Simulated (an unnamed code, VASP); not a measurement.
# AlCo in two plane-wave programs, part 2 of 2

One calculation is typed for both programs; each brings its own data sets. How far apart do they land? The cell is taken from a series of runs on this material, whose earlier steps may have relaxed, scaled, displaced or heated it; both programs get it as it stands.

VASP 6.6.1 and the unnamed code.

So far: The starting structure; the unnamed code: zone-centre phonons, PBEsol.

### 3. VASP: zone-centre phonons, PBEsol

Level of this step: PBEsol, no spin polarisation; plane waves and PAW (Al, Co) (VASP).

The same cell, functional, mesh and smearing now go to VASP, with its own data sets.

Lines of VASP's logs that name or quote its potential files are left out.

File INCAR:

```
SYSTEM = AlCo
PREC = Accurate
ENCUT = 600
EDIFF = 1E-08
NELM = 120
ISMEAR = 1
SIGMA = 0.2
LREAL = .FALSE.
ALGO = Normal
GGA = PS
NBANDS = 12
LASPH = .TRUE.
LORBIT = 11
LWAVE = .FALSE.
LCHARG = .FALSE.
ISIF = 2
IBRION = 8
GGA_COMPAT = .FALSE.
KPAR = 2
```

File POSCAR:

```
AlCo
1.0
    2.8357657042      0.0146653125      0.0000000000
    0.0146653125      2.8357657042      0.0000000000
    0.0000000000      0.0000000000      2.8110287710
Al Co
1 1
Direct
    0.0000000000      0.0000000000      0.0000000000
    0.5000000000      0.5000000000      0.5000000000
```

File KPOINTS:

```
Automatic mesh
0
Gamma
16 16 16
0 0 0
```

Potentials, in the order of the species: Al and Co (PBE family, release 64).

The run is started by

```sh
mpirun -np 2 vasp_std
```

Numbers of over 12 decimals in the logs are rounded to 6 here.

Output:

```text
[banner, memory and clock lines left out]
running    2 mpi-ranks, on    1 nodes
 distrk:  each k-point on    1 cores,    2 groups
 distr:  one band on    1 cores,    1 groups

 POSCAR found type information on POSCAR AlCo
 POSCAR found :  2 types and       2 ions
|                                                                             |
|               ----> ADVICE to this user running VASP <----                  |
|                                                                             |
|     You enforced a specific xc type in the INCAR file but a different       |
|     [... a line on the potential file left out ...]
|     I HOPE YOU KNOW WHAT YOU ARE DOING!                                     |
|                                                                             |

 LDA part: xc-table for (Slater+PW92), standard interpolation
 POSCAR, INCAR and KPOINTS ok, starting setup
 FFT: planning ... GRIDC
 FFT: planning ... GRID_SOFT
 FFT: planning ... GRID
 WAVECAR not read
 entering main loop
       N       E                     dE             d eps       ncg     rms          rms(c)
DAV:   1     0.397707406852E+02    0.39771E+02   -0.58406E+03 15888   0.119E+03
DAV:   2    -0.131835226389E+02   -0.52954E+02   -0.48816E+02 16172   0.193E+02
DAV:   3    -0.149681148048E+02   -0.17846E+01   -0.17671E+01 18932   0.414E+01
DAV:   4    -0.149962118273E+02   -0.28097E-01   -0.28087E-01 17872   0.467E+00
DAV:   5    -0.149971369556E+02   -0.92513E-03   -0.92510E-03 19440   0.935E-01    0.135E+01
DAV:   6    -0.179248907761E+02   -0.29278E+01   -0.68281E+01 17556   0.113E+02    0.182E+01
DAV:   7    -0.131252341342E+02    0.47997E+01   -0.31728E+01 17696   0.718E+01    0.195E+00
DAV:   8    -0.130931077425E+02    0.32126E-01   -0.20998E-01 17156   0.371E+00    0.118E+00
DAV:   9    -0.130787064790E+02    0.14401E-01   -0.22493E-02 21168   0.189E+00    0.320E-01
DAV:  10    -0.130781751204E+02    0.53136E-03   -0.46765E-04 18208   0.177E-01    0.143E-01
DAV:  11    -0.130781534311E+02    0.21689E-04   -0.22472E-05 19660   0.415E-02    0.105E-02
DAV:  12    -0.130781527428E+02    0.68833E-06   -0.21339E-06 20920   0.156E-02    0.553E-03
DAV:  13    -0.130781526977E+02    0.45094E-07   -0.15719E-07 18568   0.319E-03    0.994E-04
DAV:  14    -0.130781527330E+02   -0.35352E-07   -0.38277E-09 10968   0.657E-04    0.295E-04
DAV:  15    -0.130781527433E+02   -0.10287E-07   -0.81001E-10  9104   0.286E-04    0.126E-04
DAV:  16    -0.130781527446E+02   -0.12911E-08   -0.26575E-10  8728   0.177E-04
   1 F= -.13078153E+02 E0= -.13078667E+02  d E =0.154399E-02
 Linear response reoptimize wavefunctions to high precision
DAV:   1    -0.130781527448E+02   -0.18269E-09   -0.61329E-11  9444   0.915E-05
DAV:   2    -0.130781527448E+02    0.79581E-12   -0.16566E-11  8664   0.402E-05
 Linear response DOF=           4
 Linear response progress:
  Degree of freedom:   1/  4
       N       E                     dE             d eps       ncg     rms          rms(c)
RMM:   1    -0.607574404604E-02   -0.60757E-02    0.17871E-03 63131   0.635E-01
RMM:   2    -0.577503629792E-02    0.30071E-03   -0.11696E-04 42190   0.226E-01    0.605E-02
RMM:   3    -0.576234918623E-02    0.12687E-04   -0.11755E-04 45563   0.837E-02    0.296E-02
RMM:   4    -0.584164976741E-02   -0.79301E-04   -0.45397E-05 45581   0.497E-02    0.598E-03
RMM:   5    -0.584827026947E-02   -0.66205E-05   -0.28670E-06 46731   0.124E-02    0.217E-03
RMM:   6    -0.585007604241E-02   -0.18058E-05   -0.14437E-07 47588   0.267E-03    0.679E-04
RMM:   7    -0.584991998192E-02    0.15606E-06   -0.14112E-08 47075   0.970E-04    0.586E-04
RMM:   8    -0.584991228317E-02    0.76988E-08   -0.20753E-09 44816   0.484E-04    0.336E-04
 first order change of Fermi-energy  -0.50544E-04
 force on displaced ion       1 direction 1 :  -7.774   0.351   0.000
 Linear response progress:
  Degree of freedom:   2/  4
       N       E                     dE             d eps       ncg     rms          rms(c)
RMM:   1    -0.590672356742E-02   -0.59067E-02    0.12351E-03 35258   0.619E-01
RMM:   2    -0.562246736048E-02    0.28426E-03   -0.13204E-04 23731   0.218E-01    0.588E-02
RMM:   3    -0.561242738021E-02    0.10040E-04   -0.10693E-04 25547   0.799E-02    0.292E-02
RMM:   4    -0.569015051462E-02   -0.77723E-04   -0.42697E-05 25543   0.482E-02    0.583E-03
RMM:   5    -0.569662805275E-02   -0.64775E-05   -0.26540E-06 26160   0.120E-02    0.223E-03
RMM:   6    -0.569842332012E-02   -0.17953E-05   -0.14466E-07 24795   0.350E-03    0.110E-03
RMM:   7    -0.569846955143E-02   -0.46231E-07   -0.24994E-08 23857   0.195E-03    0.600E-04
RMM:   8    -0.569834493628E-02    0.12462E-06   -0.53699E-09 27690   0.596E-04    0.309E-04
RMM:   9    -0.569866827188E-02   -0.32334E-06   -0.23250E-10 28024   0.165E-04    0.921E-06
RMM:  10    -0.569863859903E-02    0.29673E-07   -0.30024E-10 28253   0.501E-05    0.170E-05
RMM:  11    -0.569865523388E-02   -0.16635E-07   -0.13472E-10 27576   0.159E-05    0.376E-06
RMM:  12    -0.569865245379E-02    0.27801E-08   -0.57925E-12 27842   0.655E-06    0.428E-07
 first order change of Fermi-energy   0.78931E-04
 force on displaced ion       1 direction 3 :  -0.000   0.000  -7.759
 Linear response progress:
  Degree of freedom:   3/  4
       N       E                     dE             d eps       ncg     rms          rms(c)
RMM:   1    -0.167868625390E+00   -0.16787E+00   -0.10497E-01 41931   0.259E+00
RMM:   2    -0.167565458481E+00    0.30317E-03   -0.26331E-03 42266   0.536E-01    0.167E-01
RMM:   3    -0.167492813573E+00    0.72645E-04   -0.17563E-04 44218   0.111E-01    0.100E-01
RMM:   4    -0.167859819499E+00   -0.36701E-03   -0.22010E-04 47130   0.113E-01    0.723E-03
RMM:   5    -0.167826589633E+00    0.33230E-04   -0.51603E-06 48755   0.234E-02    0.506E-03
RMM:   6    -0.167804251364E+00    0.22338E-04   -0.31474E-07 43721   0.673E-03    0.353E-03
RMM:   7    -0.167778191821E+00    0.26060E-04   -0.11906E-07 41271   0.500E-03    0.236E-04
RMM:   8    -0.167774522739E+00    0.36691E-05   -0.18905E-08 50654   0.127E-03    0.126E-04
RMM:   9    -0.167775005549E+00   -0.48281E-06   -0.21598E-09 52237   0.310E-04    0.458E-05
RMM:  10    -0.167775315799E+00   -0.31025E-06   -0.13819E-10 51230   0.903E-05    0.129E-05
RMM:  11    -0.167775259223E+00    0.56576E-07   -0.18909E-10 51793   0.338E-05    0.293E-06
RMM:  12    -0.167775259152E+00    0.70762E-10   -0.14674E-10 53905   0.157E-05    0.131E-06
 first order change of Fermi-energy  -0.62633E-03
 force on displaced ion       2 direction 1 :  -7.770   0.352   0.000
 Linear response progress:
  Degree of freedom:   4/  4
       N       E                     dE             d eps       ncg     rms          rms(c)
RMM:   1    -0.167531662729E+00   -0.16753E+00   -0.10440E-01 23566   0.259E+00
RMM:   2    -0.167308945014E+00    0.22272E-03   -0.26403E-03 23655   0.533E-01    0.168E-01
RMM:   3    -0.167216229031E+00    0.92716E-04   -0.17494E-04 24839   0.111E-01    0.101E-01
RMM:   4    -0.167567540980E+00   -0.35131E-03   -0.23125E-04 26288   0.116E-01    0.787E-03
RMM:   5    -0.167541216599E+00    0.26324E-04   -0.57797E-06 27024   0.259E-02    0.637E-03
RMM:   6    -0.167527572976E+00    0.13644E-04   -0.43760E-07 24131   0.779E-03    0.455E-03
RMM:   7    -0.167481573978E+00    0.45999E-04   -0.16198E-07 24614   0.481E-03    0.358E-04
RMM:   8    -0.167481078466E+00    0.49551E-06   -0.19965E-08 28260   0.113E-03    0.217E-04
RMM:   9    -0.167482829086E+00   -0.17506E-05   -0.34307E-09 27658   0.509E-04    0.625E-05
RMM:  10    -0.167482288377E+00    0.54071E-06   -0.42192E-10 28685   0.166E-04    0.178E-05
RMM:  11    -0.167482251520E+00    0.36857E-07   -0.11146E-10 28970   0.423E-05    0.397E-06
RMM:  12    -0.167482293993E+00   -0.42473E-07   -0.89753E-11 28948   0.177E-05    0.146E-06
RMM:  13    -0.167482287156E+00    0.68363E-08   -0.98346E-11 27213   0.102E-05    0.577E-07
 first order change of Fermi-energy   0.27646E-02
 force on displaced ion       2 direction 3 :  -0.000   0.000  -7.752
 Linear response finished
```

OUTCAR, selected parts (step 3):

```text
ion  position               nearest neighbor table
   1  0.000  0.000  0.000-   2 2.44   2 2.44   2 2.44   2 2.44   2 2.46   2 2.46   2 2.46   2 2.46

  LATTYP: Found a base centered orthorhombic cell.
 ALAT       =     3.9896384348
 B/A-ratio  =     1.0103968739
 C/A-ratio  =     0.7045823367

 Subroutine GETGRP returns: Found  8 space group operations
 (whereof  8 operations were pure point group operations)

The static configuration has the point symmetry D_2h.

 Found    657 irreducible k-points:

   k-points           NKPTS =    657   k-points in BZ     NKDIM =    657   number of bands    NBANDS=     12

   dimension x,y,z NGX =    24 NGY =   24 NGZ =   24
   dimension x,y,z NGXF=    48 NGYF=   48 NGZF=   48

   ENCUT  =  600.0 eV  44.10 Ry    6.64 a.u.   5.66  5.66  5.61*2*pi/ulx,y,z

   NELECT =      12.0000    total number of electrons

 k-points in reciprocal lattice and weights: Automatic mesh
   0.00000000  0.00000000  0.00000000       0.000
   0.06250000  0.00000000  0.00000000       0.001
   0.12500000  0.00000000  0.00000000       0.001
   0.18750000  0.00000000  0.00000000       0.001
   0.25000000  0.00000000  0.00000000       0.001
   0.31250000  0.00000000  0.00000000       0.001
   0.37500000  0.00000000  0.00000000       0.001
   0.43750000  0.00000000  0.00000000       0.001
   0.50000000  0.00000000  0.00000000       0.000
[...]
-0.43750000  0.43750000  0.50000000       0.000
   0.50000000  0.50000000  0.50000000       0.000

 average (electrostatic) potential at core
       1 -68.5932       2 -77.3324

  Total       -0.2074396     -0.2074396      0.0100985     -0.2183436      0.0000000      0.0000000
  in kB      -14.7030658    -14.7030658      0.7157699    -15.4759291      0.0000000      0.0000000
  external PRESSURE =      -9.5634539 kB  Pullay stress =       0.0000000 kB

  energy-cutoff  :      600.00
  volume of cell :       22.60
      direct lattice vectors                 reciprocal lattice vectors
     2.835765704  0.014665312  0.000000000     0.352647874 -0.001823737  0.000000000
     0.014665312  2.835765704  0.000000000    -0.001823737  0.352647874  0.000000000
     0.000000000  0.000000000  2.811028771     0.000000000  0.000000000  0.355741645

 POSITION                                       TOTAL-FORCE (eV/Angst)
 -----------------------------------------------------------------------------------
      0.00000      0.00000      0.00000         0.000000      0.000000      0.000000
      1.42522      1.42522      1.40551        -0.000000      0.000000      0.000000
 -----------------------------------------------------------------------------------
    total drift:                                0.000000     -0.000000     -0.000000

 Eigenvectors and eigenvalues of the dynamical matrix
 ----------------------------------------------------

   1 f  =   10.357803 THz    65.079997 2PiTHz  345.499127 cm-1    42.836413 meV
             X         Y         Z           dx          dy          dz
      0.000000  0.000000  0.000000    -0.585694    0.585694    0.000000
      1.425216  1.425216  1.405514     0.396185   -0.396185   -0.000000

   2 f  =   10.120715 THz    63.590328 2PiTHz  337.590716 cm-1    41.855895 meV
             X         Y         Z           dx          dy          dz
      0.000000  0.000000  0.000000    -0.000000   -0.000000   -0.828331
      1.425216  1.425216  1.405514     0.000000    0.000000    0.560239

   3 f  =    9.899637 THz    62.201255 2PiTHz  330.216350 cm-1    40.941591 meV
             X         Y         Z           dx          dy          dz
      0.000000  0.000000  0.000000    -0.585706   -0.585706    0.000000
      1.425216  1.425216  1.405514     0.396167    0.396167   -0.000000

   4 f/i=    0.001351 THz     0.008490 2PiTHz    0.045074 cm-1     0.005588 meV
             X         Y         Z           dx          dy          dz
      0.000000  0.000000  0.000000    -0.396185    0.396185   -0.000000
      1.425216  1.425216  1.405514    -0.585694    0.585694   -0.000000

   5 f/i=    0.001603 THz     0.010074 2PiTHz    0.053481 cm-1     0.006631 meV
             X         Y         Z           dx          dy          dz
      0.000000  0.000000  0.000000     0.396167    0.396167   -0.000000
      1.425216  1.425216  1.405514     0.585706    0.585706   -0.000000

   6 f/i=    0.001946 THz     0.012227 2PiTHz    0.064911 cm-1     0.008048 meV
             X         Y         Z           dx          dy          dz
      0.000000  0.000000  0.000000     0.000000    0.000000    0.560239
      1.425216  1.425216  1.405514     0.000000    0.000000    0.828331

 ELASTIC MODULI CONTR FROM IONIC RELAXATION (kBar)
 Direction    XX          YY          ZZ          XY          YZ          ZX
 --------------------------------------------------------------------------------
 XX           0.0000      0.0000      0.0000      0.0000      0.0000      0.0000
 YY           0.0000      0.0000      0.0000      0.0000      0.0000      0.0000
 ZZ           0.0000      0.0000      0.0000      0.0000      0.0000      0.0000
 XY           0.0000      0.0000      0.0000      0.0000      0.0000      0.0000
 YZ           0.0000      0.0000      0.0000      0.0000      0.0000      0.0000
 ZX           0.0000      0.0000      0.0000      0.0000      0.0000      0.0000
 --------------------------------------------------------------------------------
```

This run has no spin polarisation, so a moment on Co, if there is one, isn't seen.

### 4. Side by side

Known differences besides the potentials themselves: the data sets hold 20 valence electrons in the unnamed code (on its PAW soft_1 files) and 12 in VASP; the cutoff is 420 eV in the unnamed code and 600 eV in VASP; the unnamed code makes its cores anew for this functional, VASP keeps those of its PBE data sets. Total energies have different zeros and are not compared.

The two programs side by side:

| quantity | unnamed code | VASP | difference |
| --- | --- | --- | --- |
| optical mode 1 (cm⁻¹) | 328.9 | 330.2 | -0.39 % |
| optical mode 2 (cm⁻¹) | 336.4 | 337.6 | -0.35 % |
| optical mode 3 (cm⁻¹) | 344.1 | 345.5 | -0.39 % |

Modes are paired by rising frequency, not by their patterns, so a pair may set unlike modes beside each other; they are those without the splitting of longitudinal modes.

### 5. What came out

* r.m.s. difference of the optical zone-centre modes, each program's sorted by frequency (zone-centre phonons, PBEsol): 1.3 cm⁻¹

The r.m.s. difference of the optical zone-centre modes, each program's sorted by frequency is 1.3 cm⁻¹ (zone-centre phonons, PBEsol). The data sets hold unlike numbers of valence electrons (20 in the unnamed code and 12 in VASP), so part of the differences may come from the potentials. How closely two codes agree says nothing of how well the functional describes the real material.

[Lines on the potential files, build, host, timing and source positions are cut from VASP's logs without a mark.]

[Logs are printed without paths, hosts, clocks, repeated set-up lines and the standing remarks that a program may print on its own settings, such as how far it seeks lower states.]

[Hosts, paths, dates, database ids (printed as entryN), source tags and the programs' standing remarks are cut or masked in the printed files.]

[VASP runs that did not converge can be left out without a line of their own.]
